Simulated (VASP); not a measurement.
# TaRu (Cmmm) in VASP: a series of runs, part 2 of 2

VASP 6.6.1. Earlier steps stand in the parts before.

## Step 4: Single point, r2SCAN (strain -0.080 along x and y, -0.040 along z)

POSCAR

```
TaRu
1.0
    1.5217922400     -2.1542839600      0.0000000000
    1.5217922400      2.1542839600      0.0000000000
    0.0000000000      0.0000000000      3.9959260800
Ta Ru
1 1
Direct
    0.5000000000      0.5000000000      0.5000000000
    0.0000000000      0.0000000000      0.0000000000
```

INCAR.step1

```
SYSTEM = TaRu
PREC     = Accurate       ! precision mode
ENCUT    = 520            ! plane-wave cutoff, eV
ISMEAR   = 0              ! smearing method
SIGMA    = 0.15           ! smearing width, eV
LREAL    = .False.        ! projectors in reciprocal space
LASPH    = .True.         ! aspherical terms in the spheres
NELM     = 100            ! most SCF steps
NBANDS   = 20             ! bands
GGA      = PE             ! functional
ALGO     = Normal         ! electronic algorithm
EDIFF    = 1E-4           ! SCF threshold, eV
LWAVE    = .True.         ! write WAVECAR
LCHARG   = .False.        ! write CHGCAR
```

INCAR.step2

```
SYSTEM = TaRu
PREC     = Accurate       ! precision mode
ENCUT    = 520            ! plane-wave cutoff, eV
EDIFF    = 1E-6           ! SCF threshold, eV
ISMEAR   = 0              ! smearing method
SIGMA    = 0.15           ! smearing width, eV
LREAL    = .False.        ! projectors in reciprocal space
LASPH    = .True.         ! aspherical terms in the spheres
NELM     = 100            ! most SCF steps
ALGO     = Normal         ! electronic algorithm
ISIF     = 2              ! what is computed and relaxed
LWAVE    = .False.        ! write WAVECAR
LCHARG   = .False.        ! write CHGCAR
METAGGA  = R2SCAN         ! meta-GGA
LMIXTAU  = .True.       
NBANDS   = 20             ! bands
ISTART   = 1
```

KPOINTS

```
regular mesh
0
Gamma
  18 18 12
  0 0 0
```

Potentials or basis: VASP PAW PBE potentials, release 64 (Ta_pv, Ru_pv).

Command:

```bash
> cat potpaw_PBE.64/Ta_pv/POTCAR potpaw_PBE.64/Ru_pv/POTCAR > POTCAR
> cp INCAR.step1 INCAR
> mpirun -np 1 vasp_std > vasp.out
> cp INCAR.step2 INCAR
> mpirun -np 1 vasp_std > vasp.out
```

OUTCAR:

```text
SYSTEM = TaRu
   PREC = Accurate
   ENCUT = 520
   EDIFF = 1E-6
   ISMEAR = 0
   LREAL = .False.
   LASPH = .True.
   NELM = 100
   ISIF = 2
   METAGGA = R2SCAN
   ISTART = 1

 ion  position               nearest neighbor table
   1  0.500  0.500  0.500-   2 2.51   2 2.51   2 2.51   2 2.51   2 2.94   2 2.94   2 2.94   2 2.94

   2  0.000  0.000  0.000-   1 2.51   1 2.51   1 2.51   1 2.51   1 2.94   1 2.94   1 2.94   1 2.94

  LATTYP: Found a base centered orthorhombic cell.
 ALAT       =     3.0435844800
 B/A-ratio  =     1.4156229105
 C/A-ratio  =     1.3129013196

  Lattice vectors:
[... 191 lines left out ...]
      4     -24.0349      2.00000
      5     -23.1883      2.00000
      6     -22.8586      2.00000
[... 541 lines left out ...]
     19      21.9519      0.00000
     20      23.4100      0.00000

 [... further k-points ...]
[... 5 lines left out ...]
  --------------------------------------------------------------------------------------
  -------------------------------------------------------------------------------------
  Total       11.7239171     11.5707891     12.1146325     -0.0000000      0.0000000      0.0000000
  in kB      716.9313445    707.5673835    740.8240478     -0.0000000      0.0000000      0.0000000
  external PRESSURE =     721.7742586 kB  Pullay stress =       0.0000000 kB

 VOLUME and BASIS-vectors are now :
 -----------------------------------------------------------------------------
  energy-cutoff  :      520.00
  volume of cell :       26.20
      direct lattice vectors                 reciprocal lattice vectors
     1.521792240 -2.154283960  0.000000000     0.328559962 -0.232095680  0.000000000
     1.521792240  2.154283960  0.000000000     0.328559962  0.232095680  0.000000000
     0.000000000  0.000000000  3.995926080     0.000000000  0.000000000  0.250254880

 POSITION                                       TOTAL-FORCE (eV/Angst)
 -----------------------------------------------------------------------------------
      1.52179      0.00000      1.99796        -0.000000      0.000000      0.000000
      0.00000      0.00000      0.00000         0.000000      0.000000      0.000000
 -----------------------------------------------------------------------------------
    total drift:                                0.000000      0.000000      0.000000

  FREE ENERGIE OF THE ION-ELECTRON SYSTEM (eV)
  ---------------------------------------------------
  free  energy   TOTEN  =       -73.2757919352 eV

  energy  without entropy=      -73.2559229567  energy(sigma->0) =      -73.26585745
```

OUTCAR.step1:

```text
SYSTEM = TaRu
   PREC = Accurate
   ENCUT = 520
   ISMEAR = 0
   LREAL = .False.
   LASPH = .True.
[... 776 lines left out ...]
      1.52179      0.00000      1.99796        -0.000000     -0.000000      0.000000
      0.00000      0.00000      0.00000         0.000000      0.000000      0.000000
 -----------------------------------------------------------------------------------
    total drift:                                0.000000      0.000000      0.000000

  FREE ENERGIE OF THE ION-ELECTRON SYSTEM (eV)
  ---------------------------------------------------
  free  energy   TOTEN  =       -20.1371789485 eV

  energy  without entropy=      -20.1160517556  energy(sigma->0) =      -20.12661535
```

Run time: 14 min. Hardware: 1 thread of Oxide Virtual Turin-like, shared host; peak memory 0.38 GiB.

What came out:

| Property | Result |
| --- | --- |
| Free energy | -73.2758 eV |
| Pressure | 72.2 GPa |

Stress tensor (GPa, compression positive):
```
71.69  0.00  0.00
 0.00 70.76  0.00
 0.00  0.00 74.08
```

Caveat: the cell differs from its parent crystal (strain -0.080 along x and y, -0.040 along z); the PAW data sets were made with another functional, which shifts forces and pressure a little; spin-orbit coupling is left out, which moves the levels of the heavy elements.

## Step 5: The runs side by side

| cell | gap on the mesh (eV) | pressure (GPa) |
| --- | --- | --- |
| a = 3.096, b = 3.096, c = 4.495 Å, angles 90.0, 90.0, 109.5°, 2 atoms | none | -37.3 |
| a = 2.638, b = 2.638, c = 3.829 Å, angles 90.0, 90.0, 109.5°, 2 atoms | none | 99.4 |
| a = 2.638, b = 2.638, c = 3.996 Å, angles 90.0, 90.0, 109.5°, 2 atoms | none | 72.2 |

Alike in all rows: task single point; level r2SCAN; potentials or basis VASP PAW PBE potentials, release 64 (Ta_pv, Ru_pv); no spin polarisation; k mesh 18 × 18 × 12; cutoff (eV) 520; smearing gaussian 0.15 eV.

Caveats: the PAW data sets were made with another functional, which shifts forces and pressure a little; spin-orbit coupling is left out, which moves the levels of the heavy elements.

Total energies depend on the potentials used, so only differences within one code and one set of settings carry meaning.
